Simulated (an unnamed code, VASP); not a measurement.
# Mn2B: VASP beside the unnamed code

Contents of POSCAR:

```
Mn2B
1.0
   -2.5740000000      2.5740000000      2.1040000000
    2.5740000000     -2.5740000000      2.1040000000
    2.5740000000      2.5740000000     -2.1040000000
Mn B
4 2
Direct
    0.6630000000      0.1630000000      0.8260000000
    0.1630000000      0.3370000000      0.5000000000
    0.3370000000      0.8370000000      0.1740000000
    0.8370000000      0.6630000000      0.5000000000
    0.2500000000      0.2500000000      0.0000000000
    0.7500000000      0.7500000000      0.0000000000
```

File INCAR.step1:

```
ALGO     = Normal         # electronic algorithm
EDIFF    = 1E-4           # SCF threshold, eV
ENCUT    = 520            # plane-wave cutoff, eV
GGA      = PE             # functional
ISMEAR   = -1             # smearing method
LASPH    = True           # aspherical terms in the spheres
LCHARG   = False          # write CHGCAR
LREAL    = False          # projectors in reciprocal space
LWAVE    = True           # write WAVECAR
NBANDS   = 38             # bands
NELM     = 80             # most SCF steps
PREC     = Accurate       # precision mode
SIGMA    = 0.05           # smearing width, eV
```

Contents of INCAR.step2:

```
ALGO     = Normal         # electronic algorithm
EDIFF    = 1E-7           # SCF threshold, eV
ENCUT    = 520            # plane-wave cutoff, eV
ISIF     = 2              # what is computed and relaxed
ISMEAR   = -1             # smearing method
ISTART   = 1            
LASPH    = True           # aspherical terms in the spheres
LCHARG   = True           # write CHGCAR
LELF     = True           # ELF
LMIXTAU  = True         
LREAL    = False          # projectors in reciprocal space
LVHAR    = True         
LWAVE    = False          # write WAVECAR
METAGGA  = R2SCAN         # meta-GGA
NBANDS   = 38             # bands
NELM     = 80             # most SCF steps
PREC     = Accurate       # precision mode
SIGMA    = 0.05           # smearing width, eV
```

KPOINTS

```
k-points
0
Gamma
  7 7 7
```

Input for the unnamed code:

```yaml
crystal:
  lattice:
    - [-2.574, 2.574, 2.104]
    - [2.574, -2.574, 2.104]
    - [2.574, 2.574, -2.104]
  atoms:
    - { symbol: Mn, position: [0.663, 0.163, 0.826] }
    - { symbol: Mn, position: [0.163, 0.337, 0.5] }
    - { symbol: Mn, position: [0.337, 0.837, 0.174] }
    - { symbol: Mn, position: [0.837, 0.663, 0.5] }
    - { symbol: B, position: [0.25, 0.25, 0.0] }
    - { symbol: B, position: [0.75, 0.75, 0.0] }
  symmetry: { tolerance: 0.0003 }
hamiltonian:
  xc: r2scan
  pseudopotentials: { kind: paw, paw: { folder: soft_1 } }
basis:
  ecutwfc: 500
magnetization:
  spin_polarized: false
scf:
  occupations: { method: fermi_dirac, width: 0.05 }
kpoints:
  mp_grid: { grid: [7, 7, 7], shift: [0, 0, 0] }
output:
  forces: true
  stress: true
  eigenvalues: true
  write_density: true
  write_potential: true
  elf: true
  volumetric_format: npy
```

Alike in both runs: task single point; functional r2SCAN; k mesh 7 × 7 × 7; occupations fermi-dirac, width 0.05 eV; no spin polarisation.

```csv
,VASP,unnamed code
version,VASP 6.6.1,unnamed code
potentials or method,"VASP PAW PBE potentials, release 64 (Mn_pv, B), cutoff 520 eV",PAW plane waves
valence electrons in the cell,58,66
```

|  | VASP | unnamed code | unnamed code less VASP |
| --- | --- | --- | --- |
| pressure (GPa) | -23.4 | -22.9 | +0.52 |
| traceless stress, the component that is largest in VASP (GPa) | 0.86 | 0.88 | +0.027 |
| rms of the force components (eV/Å) | 0.126 | 0.122 | -0.0038 |

VASP's potentials were made for PBE, not for r2SCAN. Atom by atom the forces differ by 0.004 eV/Å (rms over components). VASP's potentials hold 58 valence electrons a cell and the unnamed code's 66, so a difference there can come from the potentials and not from the codes.

Run times:

- unnamed code: 8.4 s of wall time on 2 threads of an Arm Neoverse V2, started by `dft run input.yaml --threads 2 --pin off --max-ram 5632MiB --backend cpu --events-out ev --progress --plain --runs-dir out`.

Each time is that of a single run on a host shared with other jobs, which can slow it. A time includes anything else that the run computed. The unnamed code was a development build.
